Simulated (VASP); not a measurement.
# Co3Ir (Pm-3m) in VASP: notebook

The runs below take Co3Ir through single point, with r2SCAN.

Program: VASP 6.6.1. These are calculated values, not measurements. Logs are shortened: lines on timing, memory, paths and dates and some standing lists are left out, and cuts for length are marked.

### 1 The cell of the first run

It takes space group Pm-3m (No. 221, cubic). Conventional cell: a = 3.583 Å, b = 3.583 Å, c = 3.583 Å, α = 90.00°, β = 90.00°, γ = 90.00°. Within 3.3 Å of Co (site symmetry 4/mmm) lie 8 Co at 2.53 Å and 4 Ir at 2.53 Å. Ir (site symmetry m-3m) has 12 Co at 2.53 Å within 3.3 Å.

### 2 Single point, r2SCAN, collinear spin, ferromagnetic start

The input, POSCAR:

```
Co3Ir
1.0
    3.5825610000      0.0000000000      0.0000000000
    0.0000000000      3.5825610000      0.0000000000
    0.0000000000      0.0000000000      3.5825610000
Co Ir
3 1
Direct
    0.0000000000      0.5000000000      0.5000000000
    0.5000000000      0.0000000000      0.5000000000
    0.5000000000      0.5000000000      0.0000000000
    0.0000000000      0.0000000000      0.0000000000
```

The input, INCAR.step1:

```
SYSTEM = Co3Ir
  PREC = Accurate
  ENCUT = 520
  ISMEAR = -1
  SIGMA = 0.1
  LREAL = .FALSE.
  LASPH = .TRUE.
  NELM = 150
  ISPIN = 2
  MAGMOM = 2.5 2.5 2.5 0
  LMAXMIX = 4
  NBANDS = 30
  GGA = PE
  ALGO = Normal
  EDIFF = 1E-4
  LWAVE = .TRUE.
  LCHARG = .FALSE.
```

The input, INCAR.step2:

```
SYSTEM = Co3Ir
  PREC = Accurate
  ENCUT = 520
  EDIFF = 1E-6
  ISMEAR = -1
  SIGMA = 0.1
  LREAL = .FALSE.
  LASPH = .TRUE.
  NELM = 150
  ALGO = Normal
  ISIF = 2
  LWAVE = .FALSE.
  LCHARG = .FALSE.
  ISPIN = 2
  MAGMOM = 2.5 2.5 2.5 0
  LORBIT = 11
  LMAXMIX = 4
  METAGGA = R2SCAN
  LMIXTAU = .TRUE.
  NBANDS = 30
  ISTART = 1
```

The input, KPOINTS:

```
Automatic mesh
0
G
  7 7 7
  0 0 0
```

Potentials or basis: VASP PAW PBE potentials, release 64 (Co, Ir).

Command:

```console
$ cat potpaw_PBE.64/Co/POTCAR potpaw_PBE.64/Ir/POTCAR > POTCAR
$ cp INCAR.step1 INCAR
$ mpirun -np 1 vasp_std > vasp.out
$ cp INCAR.step2 INCAR
$ mpirun -np 1 vasp_std > vasp.out
```

OUTCAR:

```text
SYSTEM = Co3Ir
   PREC = Accurate
   ENCUT = 520
   EDIFF = 1E-6
   ISMEAR = -1
   LREAL = .FALSE.
   LASPH = .TRUE.
   NELM = 150
   ISIF = 2
   ISPIN = 2
   LORBIT = 11
   METAGGA = R2SCAN
   ISTART = 1

 ion  position               nearest neighbor table
   1  0.000  0.500  0.500-   2 2.53   3 2.53   4 2.53   3 2.53   4 2.53   2 2.53   4 2.53   4 2.53
                             2 2.53   3 2.53   3 2.53   2 2.53
   2  0.500  0.000  0.500-   1 2.53   3 2.53   4 2.53   3 2.53   4 2.53   1 2.53   3 2.53   3 2.53
                             1 2.53   4 2.53   4 2.53   1 2.53
   3  0.500  0.500  0.000-   1 2.53   2 2.53   4 2.53   1 2.53   2 2.53   2 2.53   4 2.53   2 2.53
                             1 2.53   4 2.53   1 2.53   4 2.53
   4  0.000  0.000  0.000-   1 2.53   2 2.53   3 2.53   1 2.53   2 2.53   1 2.53   3 2.53   1 2.53
                             2 2.53   3 2.53   2 2.53   3 2.53

  LATTYP: Found a simple cubic cell.
 ALAT       =     3.5825610000

  Lattice vectors:

 A1 = (   3.5825610000,   0.0000000000,   0.0000000000)
 A2 = (   0.0000000000,   3.5825610000,   0.0000000000)
 A3 = (   0.0000000000,   0.0000000000,   3.5825610000)

Analysis of symmetry for initial positions (statically):
=====================================================================
 Subroutine PRICEL returns:
 Original cell was already a primitive cell.

 Routine SETGRP: Setting up the symmetry group for a
 simple cubic supercell.

 Subroutine GETGRP returns: Found 48 space group operations
 (whereof 48 operations were pure point group operations)
 out of a pool of 48 trial point group operations.

The static configuration has the point symmetry O_h .

Analysis of symmetry for dynamics (positions and initial velocities):
=====================================================================
 Subroutine PRICEL returns:
 Original cell was already a primitive cell.

 Routine SETGRP: Setting up the symmetry group for a
 simple cubic supercell.

 Subroutine GETGRP returns: Found 48 space group operations
 (whereof 48 operations were pure point group operations)
 out of a pool of 48 trial point group operations.

The dynamic configuration has the point symmetry O_h .

Analysis of structural, dynamic, and magnetic symmetry:
=====================================================================
 Subroutine PRICEL returns:
 Original cell was already a primitive cell.
[... 130 lines left out ...]
  Thomas-Fermi vector in A             =   2.619258
   LORBIT       =     11    0 simple, 1 ext, 2 COOP (PROOUT), +10 PAW based schemes
   METAGGA = R2SCAN    functional components
   LHFCALC =     F    Hartree Fock is set to
   AEXX    =    0.0000 exact exchange contribution
   IVDW    =     0    specifies the selected vdW correction
   LEPSILON=     F    determine dielectric tensor
   LRPA    =     F    only Hartree local field effects (RPA)
 spin polarized calculation
  energy-cutoff  :      520.00
  volume of cell :       45.98
 maximum number of plane-waves:      1259
 NGX is ok and might be reduce to    28
   NGX = 13   NGY = 13   NGZ = 13

 number of electron      36.0000034 magnetization       6.5702164

 Free energy of the ion-electron system (eV)
  ---------------------------------------------------
  ext. energy  EPLUGINS =         0.00000000
  ---------------------------------------------------
  free energy    TOTEN  =       -91.99169445 eV

  energy without entropy =      -91.87366833  energy(sigma->0) =      -91.93268139

 E-fermi :  10.5928     XC(G=0): -14.9538

 val. band max:       10.5501434824   @ k =   0.2857   0.2857   0.1429
 cond. band min:      10.6180267173   @ k =   0.2857   0.2857   0.1429
 fundamental gap:      0.0678832349
 Fermi energy:        10.5928100034

 spin component 1

 k-point     1 :       0.0000    0.0000    0.0000
  band No.  band energies     occupation
      1       0.3086      1.00000
      2       3.3228      1.00000
      3       3.3228      1.00000
      4       4.4507      1.00000
      5       4.4838      1.00000
      6       4.4838      1.00000
[... 649 lines left out ...]
     29      29.9215      0.00000
     30      29.9215      0.00000
 Fermi energy:        10.5928100034

 spin component 2

 k-point     1 :       0.0000    0.0000    0.0000
  band No.  band energies     occupation
      1       0.0309      1.00000
      2       4.5252      1.00000
      3       4.5252      1.00000
      4       5.6238      1.00000
      5       5.6238      1.00000
      6       5.6238      1.00000
[... 649 lines left out ...]
     29      29.9097      0.00000
     30      29.9097      0.00000

------------------------ aborting loop because EDIFF is reached ----------------------------------------

  FORCE on cell =-STRESS in cart. coord.  units (eV):
  Direction    XX          YY          ZZ          XY          YZ          ZX
  --------------------------------------------------------------------------------------
  -------------------------------------------------------------------------------------
  Total        3.2494352      3.2494352      3.2494352      0.0000000     -0.0000000     -0.0000000
  in kB      113.2237877    113.2237877    113.2237877      0.0000000     -0.0000000     -0.0000000
  external PRESSURE =     113.2237877 kB  Pullay stress =       0.0000000 kB

 VOLUME and BASIS-vectors are now :
 -----------------------------------------------------------------------------
  energy-cutoff  :      520.00
  volume of cell :       45.98
      direct lattice vectors                 reciprocal lattice vectors
     3.582561000  0.000000000  0.000000000     0.279129930  0.000000000  0.000000000
     0.000000000  3.582561000  0.000000000     0.000000000  0.279129930  0.000000000
     0.000000000  0.000000000  3.582561000     0.000000000  0.000000000  0.279129930

 POSITION                                       TOTAL-FORCE (eV/Angst)
 -----------------------------------------------------------------------------------
      0.00000      1.79128      1.79128         0.000000      0.000000      0.000000
      1.79128      0.00000      1.79128         0.000000      0.000000      0.000000
      1.79128      1.79128      0.00000         0.000000      0.000000      0.000000
      0.00000      0.00000      0.00000         0.000000      0.000000      0.000000
 -----------------------------------------------------------------------------------
    total drift:                                0.000000      0.000000      0.000000

  FREE ENERGIE OF THE ION-ELECTRON SYSTEM (eV)
  ---------------------------------------------------
  free  energy   TOTEN  =       -91.9916944538 eV

  energy  without entropy=      -91.8736683335  energy(sigma->0) =      -91.93268139

 total charge

# of ion       s       p       d       tot
------------------------------------------
    1        0.504   0.590   7.212   8.307
    2        0.504   0.590   7.212   8.307
    3        0.504   0.590   7.212   8.307
    4        0.749   0.728   7.120   8.597
--------------------------------------------------
tot          2.262   2.498  28.757  33.517

 magnetization (x)

# of ion       s       p       d       tot
------------------------------------------
    1        0.004  -0.038   2.021   1.987
    2        0.004  -0.038   2.021   1.987
    3        0.004  -0.038   2.021   1.987
    4       -0.008  -0.081   0.854   0.764
--------------------------------------------------
tot          0.004  -0.195   6.916   6.725
```

OUTCAR.step1:

```text
SYSTEM = Co3Ir
   PREC = Accurate
   ENCUT = 520
   ISMEAR = -1
   LREAL = .FALSE.
   LASPH = .TRUE.
[... 1565 lines left out ...]
      1.79128      0.00000      1.79128         0.000000      0.000000      0.000000
      1.79128      1.79128      0.00000         0.000000      0.000000      0.000000
      0.00000      0.00000      0.00000         0.000000      0.000000      0.000000
 -----------------------------------------------------------------------------------
    total drift:                                0.000000      0.000000      0.000000

  FREE ENERGIE OF THE ION-ELECTRON SYSTEM (eV)
  ---------------------------------------------------
  free  energy   TOTEN  =       -29.8521745702 eV

  energy  without entropy=      -29.6469613128  energy(sigma->0) =      -29.74956794
```

OSZICAR.step1:

```text
N       E                     dE             d eps       ncg     rms          rms(c)
DAV:   1     0.259642280869E+03    0.25964E+03   -0.15635E+04  2496   0.152E+03
DAV:   2    -0.163175711878E+02   -0.27596E+03   -0.25315E+03  2400   0.324E+02
DAV:   3    -0.332850100688E+02   -0.16967E+02   -0.15973E+02  2646   0.104E+02
DAV:   4    -0.335605949263E+02   -0.27558E+00   -0.27514E+00  2790   0.129E+01
DAV:   5    -0.335713045526E+02   -0.10710E-01   -0.10709E-01  3442   0.196E+00    0.256E+01
DAV:   6    -0.381028180123E+02   -0.45315E+01   -0.34450E+01  2706   0.102E+02    0.335E+01
DAV:   7    -0.300682139895E+02    0.80346E+01   -0.35201E+01  2894   0.647E+01    0.616E+00
DAV:   8    -0.299221188202E+02    0.14610E+00   -0.99348E-01  2670   0.893E+00    0.370E+00
DAV:   9    -0.298784414260E+02    0.43677E-01   -0.65553E-02  2922   0.215E+00    0.197E+00
DAV:  10    -0.298515805695E+02    0.26861E-01   -0.24447E-02  3788   0.253E+00    0.503E-01
DAV:  11    -0.298520878315E+02   -0.50726E-03   -0.47156E-03  2550   0.640E-01    0.280E-01
DAV:  12    -0.298521745702E+02   -0.86739E-04   -0.11269E-04  1598   0.130E-01
   1 F= -.29852175E+02 E0= -.29749568E+02  d E =-.205213E+00  mag=     4.4752
```

It took 3.5 min on 1 thread of Intel Xeon 6975P-C (Granite Rapids), shared host; peak memory 0.2 GiB.

What came out:

```
Free energy                                           : -91.9917 eV
Pressure                                              : 11.3 GPa
Net moment                                            : 6.57 μB per cell
Site moments                                          : Co +1.99; Ir +0.76 μB
Valence electrons inside the program's atomic spheres : Co 8.31; Ir 8.60
```

Caveat: the PAW data sets were made with another functional, which shifts forces and pressure a little; spin-orbit coupling is left out, which moves the levels of the heavy elements.

[end of part 1 of 2]
